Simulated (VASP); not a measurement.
# B17BrN17 (a cell with a defect) in VASP: electric field gradients with PBE

Aim: the electric field gradients of B17BrN17 (a cell with a defect) with PBE.

All numbers are computed with VASP 6.6.1; they aren't measurements. Logs are shortened: lines on timing, memory, paths and dates and some standing lists are left out, and cuts for length are marked.

**1. The cell of the first run**

The cell holds a defect, 35 atoms: a = 7.465 Å, b = 7.465 Å, c = 6.495 Å, α = 90.00°, β = 90.00°, γ = 120.00°.

**2. Electric field gradients, PBE, collinear spin**

Contents of INCAR:

```
PREC = Accurate
ENCUT = 520
EDIFF = 1E-8
ISMEAR = -1
SIGMA = 0.01
LREAL = Auto
LASPH = T
NELM = 150
ALGO = Normal
ISIF = 2
LWAVE = F
LCHARG = F
ISPIN = 2
MAGMOM = 0 0.01 0 0.01 0 0 0.02 0.14 0 0 0.01 0 0 0 0.01 0 0 0.01 0.04 0.06 0 0.03 0.02 0.03 0.38 0.03 0.06 0 0.03 0 0.42 0.02 0.02 0 0.2
LORBIT = 11
NUPDOWN = 3.0
GGA = PE
LEFG = T
NBANDS = 98
```

Contents of KPOINTS:

```
Automatic mesh
0
Gamma
  1 1 1
  0.25 0.25 0.25
```

Contents of POSCAR:

```
B17BrN17
1.0
    7.4650312844      0.0000000000      0.0000000000
   -3.7325156422      6.4649067324      0.0000000000
    0.0000000000      0.0000000000      6.4954828762
B N Br
17 17 1
Direct
    0.1493455503      0.1832602193      0.2703594405
    0.1587557486      0.1420805320      0.7717962110
    0.1501309039      0.5173175918      0.2528727854
    0.1778486638      0.4826254735      0.7368934103
    0.1498834467      0.8509625411      0.2588600595
    0.1811465599      0.8173253891      0.7253869942
    0.4836826670      0.1824817424      0.3150809223
    0.5201794104      0.1420166027      0.6506505900
    0.4842422984      0.5179644326      0.2772880272
    0.4837054450      0.8507153286      0.2538881903
    0.5125729400      0.8145198170      0.7363739440
    0.8159603964      0.1833809397      0.2527183866
    0.8426807534      0.1465707848      0.7206198440
    0.8161993991      0.5173225096      0.2635638040
    0.8481257647      0.4794879334      0.7055833011
    0.8164154306      0.8502261264      0.2540306293
    0.8436662680      0.8152955382      0.7378226824
    0.0628591416      0.2593847838      0.7450506044
    0.2587597320      0.0719381234      0.2821448438
    0.0703680816      0.5957678322      0.7182488160
    0.2605945554      0.4063749583      0.2714809492
    0.0687168928      0.9279279734      0.7427529485
    0.2608559921      0.7400226071      0.2493610442
    0.5943381616      0.0725430857      0.2636019695
    0.3928000908      0.5984071262      0.7490987046
    0.5962111553      0.4086664099      0.2928570636
    0.4019886365      0.9269217386      0.7116003133
    0.5941326616      0.7393805060      0.2543835608
    0.7401120360      0.2592412144      0.6852375513
    0.9274827316      0.0730223094      0.2511875743
    0.7544535374      0.6002423298      0.7327657929
    0.9274049978      0.4063642808      0.2482060921
    0.7341086966      0.9260842763      0.7371764930
    0.9274339443      0.7398074355      0.2543052981
    0.4372817553      0.3099050671      0.8767511582
```

Potentials or basis: VASP PAW PBE potentials, release 64 (B, N, Br).

Started as:

```sh
$ cat potpaw_PBE.64/B/POTCAR potpaw_PBE.64/N/POTCAR potpaw_PBE.64/Br/POTCAR > POTCAR
$ mpirun -np 1 vasp_std > vasp.out
```

OUTCAR:

```text
PREC = Accurate
   ENCUT = 520
   EDIFF = 1E-8
   ISMEAR = -1
   LREAL = Auto
   LASPH = T
   NELM = 150
   ISIF = 2
   ISPIN = 2
   LORBIT = 11
   NUPDOWN = 3.0
   GGA = PE

 ion  position               nearest neighbor table
   1  0.149  0.183  0.270-  19 1.43  30 1.44  21 1.44
   2  0.159  0.142  0.772-  18 1.39  22 1.40  35 1.94
   3  0.150  0.517  0.253-  21 1.44  23 1.44  32 1.44
   4  0.178  0.483  0.737-  25 1.39  20 1.43  18 1.44
   5  0.150  0.851  0.259-  23 1.44  19 1.44  34 1.44
   6  0.181  0.817  0.725-  27 1.43  20 1.43  22 1.45
[... 16 lines left out ...]
  23  0.261  0.740  0.249-   5 1.44   3 1.44  10 1.44
  24  0.594  0.073  0.264-  12 1.43  10 1.44   7 1.46
  25  0.393  0.598  0.749-   4 1.39  11 1.40
  26  0.596  0.409  0.293-   9 1.43  14 1.43   7 1.47
  27  0.402  0.927  0.712-   6 1.43   8 1.45  11 1.45
  28  0.594  0.739  0.254-  10 1.43  16 1.44   9 1.44
  29  0.740  0.259  0.685-  13 1.41  15 1.43   8 1.44
  30  0.927  0.073  0.251-  12 1.43   1 1.44  16 1.44
  31  0.754  0.600  0.733-  17 1.40  15 1.40
  32  0.927  0.406  0.248-  14 1.44   3 1.44  12 1.44
  33  0.734  0.926  0.737-  17 1.42  13 1.43  11 1.43
  34  0.927  0.740  0.254-  16 1.43   5 1.44  14 1.44
  35  0.437  0.310  0.877-   2 1.94   8 2.21

  LATTYP: Found a hexagonal cell.
 ALAT       =     7.4650312844
 C/A-ratio  =     0.8701213202

  Lattice vectors:

 A1 = (   7.4650312844,   0.0000000000,   0.0000000000)
 A2 = (  -3.7325156422,   6.4649067324,   0.0000000000)
 A3 = (   0.0000000000,   0.0000000000,   6.4954828762)

Analysis of symmetry for initial positions (statically):
=====================================================================
 Subroutine PRICEL returns:
 Original cell was already a primitive cell.

 Routine SETGRP: Setting up the symmetry group for a
 hexagonal supercell.

 Subroutine GETGRP returns: Found  1 space group operations
 (whereof  1 operations were pure point group operations)
 out of a pool of 24 trial point group operations.

The static configuration has the point symmetry C_1 .

Analysis of symmetry for dynamics (positions and initial velocities):
[... 1277 lines left out ...]
  volume of cell :      313.48
      direct lattice vectors                 reciprocal lattice vectors
     7.465031284  0.000000000  0.000000000     0.133957911  0.077340636  0.000000000
    -3.732515642  6.464906732  0.000000000     0.000000000  0.154681273  0.000000000
     0.000000000  0.000000000  6.495482876     0.000000000  0.000000000  0.153953142

 POSITION                                       TOTAL-FORCE (eV/Angst)
 -----------------------------------------------------------------------------------
      0.43085      1.18476      1.75612        -0.172587      0.097016     -0.016599
      0.65480      0.91854      5.01319         0.016138      0.020402     -0.035067
     -0.81016      3.34441      1.64253        -0.170629      0.132228      0.008163
     -0.47376      3.12013      4.78648         0.154867     -0.052870      0.024420
     -2.05735      5.50139      1.68142        -0.142868      0.094648      0.027400
     -1.69842      5.28393      4.71174         0.147448     -0.114865     -0.022231
[... 27 lines left out ...]
      4.16198      4.78279      1.65184         0.174659     -0.100909     -0.045844
      2.10760      2.00351      5.69492        -0.054308     -0.095417     -0.078197
 -----------------------------------------------------------------------------------
    total drift:                               -0.001875      0.001587      0.005398

  FREE ENERGIE OF THE ION-ELECTRON SYSTEM (eV)
  ---------------------------------------------------
  free  energy   TOTEN  =      -289.8285556798 eV

  energy  without entropy=     -289.8285556798  energy(sigma->0) =     -289.82855568

 Electric field gradients (V/A^2)
---------------------------------------------------------------------
 ion       V_xx      V_yy      V_zz      V_xy      V_xz      V_yz
---------------------------------------------------------------------
   1     -16.969   -16.602    33.571     0.750    -4.509    -0.518
   2      -3.729   -20.911    24.640    18.462    -8.678    -5.655
   3     -17.092   -17.236    34.328     0.136    -3.194     1.655
   4     -17.044   -15.234    32.277    -2.173    -4.815     1.942
   5     -16.903   -16.607    33.510     0.276     0.744    -5.047
   6     -15.224   -17.674    32.898    -1.788     5.873    -1.060
[... 27 lines left out ...]
  34      -1.795    -1.942     3.737    -0.099     2.723    -1.679
  35       7.155    63.819   -70.973   122.324    32.445    72.310
---------------------------------------------------------------------

 Electric field gradients after diagonalization (V/A^2)
 (convention: |V_zz| > |V_xx| > |V_yy|)
----------------------------------------------------------------------
 ion       V_xx      V_yy      V_zz     asymmetry (V_yy - V_xx)/ V_zz
----------------------------------------------------------------------
   1     -17.786   -16.191    33.977       0.047
   2      29.614     3.069   -32.683       0.812
   3     -17.527   -17.051    34.578       0.014
   4     -18.674   -14.164    32.839       0.137
   5     -17.374   -16.649    34.023       0.021
   6     -18.690   -14.946    33.636       0.111
[... 27 lines left out ...]
  34      -3.218    -1.990     5.208       0.236
  35    -111.000   -73.280   184.280       0.205
----------------------------------------------------------------------

           NMR quadrupolar parameters

 Cq : quadrupolar parameter    Cq=e*Q*V_zz/h
 eta: asymmetry parameters     (V_yy - V_xx)/ V_zz
 Q  : nuclear electric quadrupole moment in mb (millibarn)
----------------------------------------------------------------------
 ion       Cq(MHz)       eta       Q (mb)
----------------------------------------------------------------------
   1       0.082       0.047       1.000
   2      -0.079       0.812       1.000
   3       0.084       0.014       1.000
   4       0.079       0.137       1.000
   5       0.082       0.021       1.000
   6       0.081       0.111       1.000
[... 27 lines left out ...]
  34       0.013       0.236       1.000
  35       0.446       0.205       1.000
----------------------------------------------------------------------

 total charge

# of ion       s       p       d       tot
------------------------------------------
    1        0.757   1.456   0.000   2.213
    2        0.757   1.392   0.000   2.149
    3        0.755   1.446   0.000   2.201
    4        0.765   1.489   0.000   2.254
    5        0.756   1.454   0.000   2.211
    6        0.754   1.445   0.000   2.198
[... 27 lines left out ...]
   34        1.232   2.806   0.000   4.039
   35        1.645   3.181   0.088   4.914
--------------------------------------------------
tot         35.464  74.975   0.088 110.528

 magnetization (x)

# of ion       s       p       d       tot
------------------------------------------
    1       -0.000   0.003   0.000   0.003
    2        0.005   0.011   0.000   0.016
    3       -0.000  -0.000   0.000  -0.001
    4        0.001   0.007   0.000   0.008
    5       -0.000   0.003   0.000   0.003
    6        0.000   0.005   0.000   0.006
[... 27 lines left out ...]
   34        0.000   0.003   0.000   0.003
   35        0.024   0.276   0.016   0.316
--------------------------------------------------
tot          0.230   1.900   0.016   2.146
```

OSZICAR:

```text
N       E                     dE             d eps       ncg     rms          rms(c)
DAV:   1     0.716245454826E+03    0.71625E+03   -0.73208E+04  2376   0.137E+03
DAV:   2    -0.257637413708E+03   -0.97388E+03   -0.92780E+03  2920   0.319E+02
DAV:   3    -0.320776948436E+03   -0.63140E+02   -0.62459E+02  2832   0.826E+01
[... 14 lines left out ...]
DAV:  18    -0.289828555413E+03   -0.62220E-06   -0.95824E-07  2744   0.355E-03    0.230E-03
DAV:  19    -0.289828555612E+03   -0.19882E-06   -0.18641E-07  2640   0.171E-03    0.119E-03
DAV:  20    -0.289828555655E+03   -0.42774E-07   -0.40998E-08  2552   0.778E-04    0.647E-04
DAV:  21    -0.289828555680E+03   -0.24904E-07   -0.25300E-08  2200   0.580E-04    0.227E-04
DAV:  22    -0.289828555680E+03   -0.20736E-09   -0.49132E-09  1536   0.256E-04
   1 F= -.28982856E+03 E0= -.28982856E+03  d E =-.542351E-12  mag=     3.0000
```

Run time: 30 min. Hardware: 1 thread of Intel Xeon 8259CL, shared host; peak memory 0.63 GiB.

Results:

- Free energy: -289.8286 eV
- Pressure: 11.7 GPa
- Largest force: 0.239 eV/Å
- Net moment: 3.00 μB per cell
- Site moments: B +0.00, +0.02, -0.00, +0.01, +0.05, +0.28 (each value once); N +0.01, +0.05, +0.06, +0.04, +0.03, +0.48, +0.00, +0.53, +0.02 (each value once); Br +0.32 μB
- Largest electric field gradient by atom: B +34.0, -32.7, +34.6, +32.8, +33.6, +24.2, +31.7, +34.4, +31.9, +34.5, +33.8, +33.9, +32.5, +34.7 (each value once); N -5.4, +10.9, -5.5, +2.3, -11.0, +2.7, +15.3, +52.7, +9.6, -14.6, +5.4, -12.1, +5.3, +65.3, +4.1, -7.8, +5.2; Br +184.3 V/Å²
- Valence electrons inside the program's atomic spheres: B 2.21, 2.15, 2.20, 2.25, 2.12, 1.98, 2.23, 2.24 (each value once); N 4.07, 4.02, 4.04, 4.03, 3.87, 4.06, 3.86, 4.05 (each value once); Br 4.91

Forces on the atoms (eV/Å):
```
B   -0.173  0.097 -0.017
B    0.016  0.020 -0.035
B   -0.171  0.132  0.008
B    0.155 -0.053  0.024
B   -0.143  0.095  0.027
B    0.147 -0.115 -0.022
B   -0.152  0.104  0.025
B    0.042 -0.089  0.045
B   -0.131  0.118  0.026
B   -0.193  0.109  0.006
B    0.057 -0.073 -0.026
B   -0.200  0.113  0.033
B    0.208  0.021  0.066
B   -0.129  0.081 -0.028
B    0.184  0.121  0.067
B   -0.183  0.099 -0.010
B   -0.106 -0.101 -0.001
N   -0.190 -0.020 -0.045
N    0.180 -0.120  0.017
N   -0.221  0.004  0.023
N    0.161 -0.065  0.040
N    0.083  0.099  0.077
N    0.183 -0.140  0.002
N    0.156 -0.093 -0.032
N   -0.084  0.054  0.013
N    0.100 -0.079 -0.013
N   -0.017  0.157 -0.075
N    0.190 -0.139  0.042
N   -0.132 -0.006 -0.012
N    0.202 -0.114  0.009
N   -0.034  0.012 -0.064
N    0.119 -0.077 -0.023
N   -0.045  0.044 -0.025
N    0.175 -0.101 -0.046
Br  -0.054 -0.095 -0.078
```

Electric field gradients, principal values (V/Å²):
| atom | least | middle | greatest (by size) |
| --- | --- | --- | --- |
| 1 B | -16.191 | -17.786 | 33.977 |
| 2 B | 3.069 | 29.614 | -32.683 |
| 3 B | -17.051 | -17.527 | 34.578 |
| 4 B | -14.164 | -18.674 | 32.839 |
| 5 B | -16.649 | -17.374 | 34.023 |
| 6 B | -14.946 | -18.690 | 33.636 |
| 7 B | -11.924 | -12.235 | 24.159 |
| 8 B | -8.408 | -23.283 | 31.691 |
| 9 B | -16.427 | -17.954 | 34.381 |
| 10 B | -16.942 | -17.657 | 34.599 |
| 11 B | -12.920 | -18.946 | 31.866 |
| 12 B | -16.728 | -17.737 | 34.465 |
| 13 B | -14.873 | -18.909 | 33.783 |
| 14 B | -16.488 | -17.426 | 33.914 |
| 15 B | -13.922 | -18.576 | 32.499 |
| 16 B | -16.839 | -17.890 | 34.729 |
| 17 B | -11.068 | -20.603 | 31.671 |
| 18 N | 0.321 | 5.093 | -5.414 |
| 19 N | -1.850 | -9.065 | 10.914 |
| 20 N | 0.454 | 5.041 | -5.495 |
| 21 N | -0.934 | -1.410 | 2.344 |
| 22 N | 4.829 | 6.160 | -10.988 |
| 23 N | -0.525 | -2.205 | 2.730 |
| 24 N | -2.351 | -12.960 | 15.311 |
| 25 N | -24.969 | -27.751 | 52.719 |
| 26 N | -0.254 | -9.367 | 9.621 |
| 27 N | 2.882 | 11.713 | -14.595 |
| 28 N | -1.656 | -3.701 | 5.357 |
| 29 N | 2.868 | 9.210 | -12.078 |
| 30 N | -2.332 | -2.968 | 5.300 |
| 31 N | -28.177 | -37.089 | 65.266 |
| 32 N | -0.714 | -3.436 | 4.149 |
| 33 N | 2.346 | 5.443 | -7.789 |
| 34 N | -1.990 | -3.218 | 5.208 |
| 35 Br | -73.280 | -111.000 | 184.280 |

Caveat: the k points lie up to 0.49 Å⁻¹ apart; the moment is held away from its start; without QUAD_EFG the Cq values of the log hold for a quadrupole moment of 1 mb, not for the nuclei; the total moment is fixed, so each spin has its own Fermi level and the state may be an excited one.
